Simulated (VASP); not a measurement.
# Mg2Sn: relaxed cell and zone-centre modes

What lattice and vibrations does Mg2Sn have at one level of theory? The starting structure is a measured crystal structure from the Crystallography Open Database. All runs use PBEsol.

Program: VASP 6.6.1. Level of theory: Kohn-Sham DFT with plane waves and PAW; PBEsol. Results are calculated unless marked as measured.

The database entry behind the starting cell differs from later determinations by our own check (about 0.4 % short), so it need not match the best structure at ambient conditions.

**1. The structure**

Symmetry: Fm-3m, No. 225, cubic system. The conventional cell has a = 6.739 Å, b = 6.739 Å, c = 6.739 Å, α = 90.00°, β = 90.00°, γ = 90.00°. Sn has 8 Mg at 2.92 Å nearest. Nearest to Mg lie 4 Sn at 2.92 Å. Farther neighbours are not listed.

Coordinates:

```
Sn Mg
1.0
     0.00000    3.36950    3.36950
     3.36950    0.00000    3.36950
     3.36950    3.36950    0.00000
Sn Mg
1 2
Direct
  0.00000 0.00000 0.00000
  0.75000 0.75000 0.75000
  0.25000 0.25000 0.25000
```

**2. Relaxation**

This run starts from the cell of an earlier relaxation, which isn't shown; the restart sets up the plane waves anew.

INCAR reads:

```
SYSTEM = Mg2Sn
PREC = Accurate
ENCUT = 500
EDIFF = 1E-07
NELM = 100
ISMEAR = 0
SIGMA = 0.05
LREAL = .FALSE.
ALGO = Normal
GGA = PS
NBANDS = 15
LORBIT = 11
LWAVE = .FALSE.
LCHARG = .FALSE.
KPAR = 4
IBRION = 2
NSW = 50
ISIF = 3
EDIFFG = -0.002
```

POSCAR reads:

```
Mg2Sn
1.0
    0.0000000000      3.3700055362      3.3700055362
    3.3700055362      0.0000000000      3.3700055362
    3.3700055362      3.3700055362      0.0000000000
Sn Mg
1 2
Direct
    0.0000000000      0.0000000000      0.0000000000
    0.7500000000      0.7500000000      0.7500000000
    0.2500000000      0.2500000000      0.2500000000
```

KPOINTS reads:

```
Automatic mesh
0
Gamma
10 10 10
0 0 0
```

PAW data sets: Sn_d and Mg (PBE family, release 64).

The run is started by

```bash
$ mpirun -np 4 vasp_std
```

Output:

```text
[banner, memory and clock lines left out]
running    4 mpi-ranks, on    1 nodes
 distrk:  each k-point on    1 cores,    4 groups
 distr:  one band on    1 cores,    1 groups

 POSCAR found type information on POSCAR SnMg
 POSCAR found :  2 types and       3 ions
|                                                                             |
|               ----> ADVICE to this user running VASP <----                  |
|                                                                             |
|     You enforced a specific xc type in the INCAR file but a different       |
|     [... a line on the potential file left out ...]
|     I HOPE YOU KNOW WHAT YOU ARE DOING!                                     |
|                                                                             |

 LDA part: xc-table for (Slater+PW92), standard interpolation
 POSCAR, INCAR and KPOINTS ok, starting setup
 FFT: planning ... GRIDC
 FFT: planning ... GRID_SOFT
 FFT: planning ... GRID
 WAVECAR not read
 entering main loop
       N       E                     dE             d eps       ncg     rms          rms(c)
DAV:   1     0.907923131451E+02    0.90792E+02   -0.83019E+03  1417   0.121E+03
DAV:   2    -0.142239605053E+01   -0.92215E+02   -0.89886E+02  1480   0.298E+02
DAV:   3    -0.848280724351E+01   -0.70604E+01   -0.70389E+01  1837   0.770E+01
DAV:   4    -0.866633388352E+01   -0.18353E+00   -0.18350E+00  1680   0.133E+01
DAV:   5    -0.867380659311E+01   -0.74727E-02   -0.74726E-02  2028   0.246E+00    0.333E+00
DAV:   6    -0.841171529295E+01    0.26209E+00   -0.22560E-01  1760   0.191E+00    0.182E+00
DAV:   7    -0.833310538965E+01    0.78610E-01   -0.20954E-01  1767   0.292E+00    0.423E-01
DAV:   8    -0.833296466554E+01    0.14072E-03   -0.15249E-02  1746   0.140E+00    0.185E-01
DAV:   9    -0.833294370367E+01    0.20962E-04   -0.12051E-03  1879   0.416E-01    0.437E-02
DAV:  10    -0.833290437522E+01    0.39328E-04   -0.16294E-04  1761   0.698E-02    0.166E-02
DAV:  11    -0.833290735919E+01   -0.29840E-05   -0.21239E-05  1768   0.423E-02    0.823E-03
DAV:  12    -0.833290710487E+01    0.25432E-06   -0.68736E-07  1830   0.932E-03    0.558E-03
DAV:  13    -0.833290712585E+01   -0.20978E-07   -0.87207E-07  1802   0.106E-02
   1 F= -.83329071E+01 E0= -.83327673E+01  d E =-.833291E+01
 curvature:   0.00 expect dE= 0.000E+00 dE for cont linesearch  0.000E+00
 trial: gam= 0.00000 g(F)=  0.141E-47 g(S)=  0.138E-06 ort = 0.000E+00 (trialstep = 0.100E+01)
 search vector abs. value=  0.138E-06
 reached required accuracy - stopping structural energy minimisation
```

It took 17 s on 4 MPI ranks of Intel Xeon Platinum 8488C (Sapphire Rapids), shared host; peak memory 0.95 GiB; 67 s of CPU time.

The logs omit lines about the potential files and the build; timing stands in the text.

OUTCAR, selected parts (step 2):

```text
ion  position               nearest neighbor table
   1  0.000  0.000  0.000-   2 2.92   2 2.92   2 2.92   2 2.92   3 2.92   3 2.92   3 2.92   3 2.92

  LATTYP: Found a face centered cubic cell.
 ALAT       =     6.7400110724

 Subroutine GETGRP returns: Found 48 space group operations
 (whereof 48 operations were pure point group operations)

The static configuration has the point symmetry O_h .

 Found     47 irreducible k-points:

   k-points           NKPTS =     47   k-points in BZ     NKDIM =     47   number of bands    NBANDS=     15

   dimension x,y,z NGX =    36 NGY =   36 NGZ =   36
   dimension x,y,z NGXF=    72 NGYF=   72 NGZF=   72

   ENCUT  =  500.0 eV  36.75 Ry    6.06 a.u.   8.69  8.69  8.69*2*pi/ulx,y,z

   NELECT =      18.0000    total number of electrons

 k-points in reciprocal lattice and weights: Automatic mesh
   0.00000000  0.00000000  0.00000000       0.001
   0.10000000  0.00000000  0.00000000       0.008
   0.20000000  0.00000000  0.00000000       0.008
   0.30000000  0.00000000  0.00000000       0.008
   0.40000000  0.00000000  0.00000000       0.008
   0.50000000  0.00000000  0.00000000       0.004
   0.10000000  0.10000000  0.00000000       0.006
   0.20000000  0.10000000  0.00000000       0.024
   0.30000000  0.10000000  0.00000000       0.024
[...]
-0.30000000  0.40000000  0.20000000       0.024
  -0.30000000  0.50000000  0.20000000       0.012

 average (electrostatic) potential at core
       1-102.0116       2 -37.7887       3 -37.7887

 E-fermi :   4.2139

 k-point     1 :       0.0000    0.0000    0.0000
  band No.  band energies     occupation
    ...
      2     -16.6348      2.00000
      3     -16.6348      2.00000
      4     -16.5945      2.00000
      5     -16.5945      2.00000
      6      -4.9136      2.00000
      7       4.2488      0.32421
      8       4.2488      0.32420
      9       4.2488      0.32420
     10       5.6575      0.00000
     11       6.4262      0.00000
    ...

 k-point     2 :       0.1000    0.0000    0.0000
  band No.  band energies     occupation
    ...
      5     -16.5945      2.00000
      6      -4.8317      2.00000
      7       3.2989      2.00000
      8       4.1195      1.99246
      9       4.1195      1.99246
     10       5.8601      0.00000
     11       6.6287      0.00000
     12       6.6287      0.00000
     13       6.8864      0.00000
     14       8.9303      0.00000
    ...

 k-point     3 :       0.2000    0.0000    0.0000
  band No.  band energies     occupation
    ...
      5     -16.5943      2.00000
      6      -4.5937      2.00000
      7       1.9360      2.00000
      8       3.8598      2.00000
      9       3.8598      2.00000
     10       5.5156      0.00000
     11       6.9183      0.00000
     12       6.9183      0.00000
     13       8.1240      0.00000
     14       8.6303      0.00000
    ...

  Total       -0.0016885     -0.0016885     -0.0016885      0.0000000      0.0000000     -0.0000000
  in kB       -0.0353419     -0.0353419     -0.0353419      0.0000000      0.0000000     -0.0000000
  external PRESSURE =      -0.0353419 kB  Pullay stress =       0.0000000 kB

  energy-cutoff  :      500.00
  volume of cell :       76.55
      direct lattice vectors                 reciprocal lattice vectors
     0.000000000  3.370005536  3.370005536    -0.148367709  0.148367709  0.148367709
     3.370005536  0.000000000  3.370005536     0.148367709 -0.148367709  0.148367709
     3.370005536  3.370005536  0.000000000     0.148367709  0.148367709 -0.148367709

 POSITION                                       TOTAL-FORCE (eV/Angst)
 -----------------------------------------------------------------------------------
      0.00000      0.00000      0.00000        -0.000000     -0.000000     -0.000000
      5.05501      5.05501      5.05501        -0.000000     -0.000000     -0.000000
      1.68500      1.68500      1.68500         0.000000      0.000000      0.000000
 -----------------------------------------------------------------------------------
    total drift:                               -0.000000      0.000000      0.000000

  FREE ENERGIE OF THE ION-ELECTRON SYSTEM (eV)
  ---------------------------------------------------
  free  energy   TOTEN  =        -8.3329071258 eV

  energy  without entropy=       -8.3326275536  energy(sigma->0) =       -8.33276734

 reached required accuracy - stopping structural energy minimisation

 total charge
# of ion       s       p       d       tot
------------------------------------------
    1        1.131   1.443   9.924  12.499
    2        0.181   0.127   0.019   0.328
    3        0.181   0.127   0.019   0.328
--------------------------------------------------
tot          1.494   1.698   9.962  13.154

[... 3 further parts left out ...]
```

The PAW data sets were made with PBE, which is usual practice but a small mismatch for other functionals. The run keeps the 48 symmetry operations of its start, so it cannot find a distortion of lower symmetry.

The relaxed cell holds 25.515 Å³ an atom, with a = 6.740 Å (+0.0 % against the database cell). Pressures at 0.985 and 1.015 times this volume, from two more relaxations that aren't shown, give a bulk modulus of 43.9 GPa.

**3. Modes of the relaxed cell**

Edit INCAR of step 2 so:

```diff
@@ -3,3 +3,3 @@
 ENCUT = 500
-EDIFF = 1E-07
+EDIFF = 1E-08
 NELM = 100
@@ -15,5 +15,3 @@
 KPAR = 4
-IBRION = 2
-NSW = 50
-ISIF = 3
-EDIFFG = -0.002
+IBRION = 8
+ISIF = 2
```

POSCAR is that of step 2.

KPOINTS reads:

```
Automatic mesh
0
Gamma
12 12 12
0 0 0
```

The run is started by

```bash
$ mpirun -np 4 vasp_std
```

Output:

```text
[banner, memory and clock lines left out]
running    4 mpi-ranks, on    1 nodes
[...]
[... a notice as in an earlier step ...]

 LDA part: xc-table for (Slater+PW92), standard interpolation
 POSCAR, INCAR and KPOINTS ok, starting setup
[...]
entering main loop
       N       E                     dE             d eps       ncg     rms          rms(c)
DAV:   1     0.898449174083E+02    0.89845E+02   -0.82565E+03  2181   0.121E+03
DAV:   2    -0.140775820105E+01   -0.91253E+02   -0.88830E+02  2258   0.298E+02
DAV:   3    -0.848383653588E+01   -0.70761E+01   -0.70427E+01  2888   0.767E+01
DAV:   4    -0.866648318260E+01   -0.18265E+00   -0.18262E+00  2477   0.135E+01
[...]
DAV:  13    -0.833382438422E+01    0.20457E-08   -0.84518E-07  2860   0.108E-02    0.481E-04
DAV:  14    -0.833382437352E+01    0.10706E-07   -0.23591E-08  2484   0.109E-03    0.144E-04
DAV:  15    -0.833382438092E+01   -0.73981E-08   -0.11494E-09  1584   0.283E-04
   1 F= -.83338244E+01 E0= -.83336392E+01  d E =-.370359E-03
[...]
RMM:  12    -0.223982448127E+00   -0.14113E-06   -0.16181E-09 10307   0.813E-05    0.490E-06
RMM:  13    -0.223982357880E+00    0.90247E-07    0.35793E-09  9637   0.450E-05    0.186E-06
RMM:  14    -0.223982352915E+00    0.49645E-08   -0.41292E-09 10330   0.252E-05    0.134E-06
 first order change of Fermi-energy   0.64499E-03
 force on displaced ion       1 direction 1 :  -4.686   0.000   0.000
 Linear response progress:
  Degree of freedom:   2/  2
       N       E                     dE             d eps       ncg     rms          rms(c)
RMM:   1    -0.265151082337E-02   -0.26515E-02   -0.16628E-03 18289   0.377E-01
RMM:   2    -0.225657472047E-02    0.39494E-03   -0.49726E-04 14360   0.129E-01    0.259E-02
RMM:   3    -0.222891992176E-02    0.27655E-04   -0.10545E-04 14812   0.417E-02    0.153E-02
RMM:   4    -0.221366800638E-02    0.15252E-04   -0.91718E-06 15609   0.212E-02    0.284E-03
[...]
RMM:   8    -0.220664249426E-02   -0.13135E-06   -0.53724E-09 16532   0.150E-04    0.360E-05
RMM:   9    -0.220665766041E-02   -0.15166E-07   -0.16515E-08 16387   0.550E-05    0.393E-06
RMM:  10    -0.220665910595E-02   -0.14455E-08   -0.16947E-09 17667   0.161E-05    0.182E-06
 first order change of Fermi-energy  -0.16123E-05
 force on displaced ion       2 direction 1 :  -3.259  -0.000  -0.000
 Linear response finished
```

It took 3.7 min on 4 MPI ranks; peak memory 3.1 GiB.

From OUTCAR (step 3):

```text
  Total        0.0018939      0.0018939      0.0018939      0.0000000      0.0000000     -0.0000000
  in kB        0.0396416      0.0396416      0.0396416      0.0000000      0.0000000     -0.0000000
  external PRESSURE =       0.0396416 kB  Pullay stress =       0.0000000 kB

 POSITION                                       TOTAL-FORCE (eV/Angst)
 -----------------------------------------------------------------------------------
      0.00000      0.00000      0.00000         0.000000      0.000000      0.000000
      5.05501      5.05501      5.05501         0.000000      0.000000      0.000000
      1.68500      1.68500      1.68500        -0.000000     -0.000000     -0.000000
 -----------------------------------------------------------------------------------
    total drift:                               -0.000000      0.000000      0.000000

[... 1 part as in an earlier step ...]

[... 1 further part left out ...]
```

The zone-centre modes at 25.515 Å³ an atom are T2g 216.6, T1u 191.6 cm⁻¹.

**4. Modes at 0.97 of that volume**

Shape and positions were first relaxed at this volume, in a run that isn't shown.

INCAR is that of step 3.

POSCAR reads:

```
Mg2Sn
1.0
    0.0000000000      3.3359627487      3.3359627487
    3.3359627487      0.0000000000      3.3359627487
    3.3359627487      3.3359627487      0.0000000000
Sn Mg
1 2
Direct
    0.0000000000      0.0000000000      0.0000000000
    0.7500000000      0.7500000000      0.7500000000
    0.2500000000      0.2500000000      0.2500000000
```

KPOINTS is that of step 3.

The run is started by

```bash
$ mpirun -np 4 vasp_std
```

Output:

```text
[... set-up lines as in an earlier step ...]
 entering main loop
       N       E                     dE             d eps       ncg     rms          rms(c)
DAV:   1     0.933108839484E+02    0.93311E+02   -0.82570E+03  2167   0.121E+03
DAV:   2    -0.104844445588E+01   -0.94359E+02   -0.91956E+02  2237   0.309E+02
DAV:   3    -0.846707317984E+01   -0.74186E+01   -0.73917E+01  2818   0.786E+01
DAV:   4    -0.865309783177E+01   -0.18602E+00   -0.18600E+00  2605   0.134E+01
[...]
DAV:  13    -0.832339235030E+01   -0.93463E-07   -0.21050E-07  2468   0.461E-03    0.113E-03
DAV:  14    -0.832339233507E+01    0.15235E-07   -0.44436E-09  2165   0.766E-04    0.501E-05
DAV:  15    -0.832339234065E+01   -0.55770E-08   -0.10141E-09  1437   0.392E-04
   1 F= -.83233923E+01 E0= -.83232540E+01  d E =-.276648E-03
 Linear response reoptimize wavefunctions to high precision
DAV:   1    -0.832339233972E+01    0.92314E-09   -0.34622E-10  1500   0.254E-04
DAV:   2    -0.832339233974E+01   -0.15007E-10   -0.10707E-10  1304   0.108E-04
 Linear response DOF=           2
 Linear response progress:
[...]
RMM:  14    -0.223964083394E+00   -0.48813E-08   -0.53485E-09 10338   0.151E-05    0.112E-06
 first order change of Fermi-energy   0.61908E-03
 force on displaced ion       1 direction 1 :  -5.216   0.000   0.000
 Linear response progress:
  Degree of freedom:   2/  2
       N       E                     dE             d eps       ncg     rms          rms(c)
RMM:   1    -0.270710781164E-02   -0.27071E-02   -0.19586E-03 18408   0.390E-01
RMM:   2    -0.228606398226E-02    0.42104E-03   -0.52691E-04 14364   0.135E-01    0.264E-02
RMM:   3    -0.225987253794E-02    0.26191E-04   -0.11757E-04 14811   0.436E-02    0.155E-02
RMM:   4    -0.224679254444E-02    0.13080E-04   -0.10993E-05 15600   0.221E-02    0.294E-03
RMM:   5    -0.224104102876E-02    0.57515E-05   -0.11496E-06 15886   0.568E-03    0.462E-04
RMM:   6    -0.224063776876E-02    0.40326E-06   -0.57336E-08 16720   0.125E-03    0.278E-04
RMM:   7    -0.224025706237E-02    0.38071E-06    0.15501E-08 16157   0.439E-04    0.521E-05
RMM:   8    -0.224040343642E-02   -0.14637E-06    0.26750E-09 16491   0.161E-04    0.365E-05
RMM:   9    -0.224040430703E-02   -0.87060E-09    0.17686E-08 16472   0.595E-05    0.327E-06
 first order change of Fermi-energy  -0.51993E-06
 force on displaced ion       2 direction 1 :  -3.604  -0.000  -0.000
 Linear response finished
```

It took 3.9 min on 4 MPI ranks; peak memory 3 GiB.

[end of part 1 of 2]

[Lines on the potential files, build, host, timing and source positions are cut from VASP's logs without a mark.]

[Logs are printed without paths, hosts, clocks, repeated set-up lines and the standing remarks that a program may print on its own settings, such as how far it seeks lower states.]

[Hosts, paths, dates, database ids (printed as entryN), source tags and the programs' standing remarks are cut or masked in the printed files.]
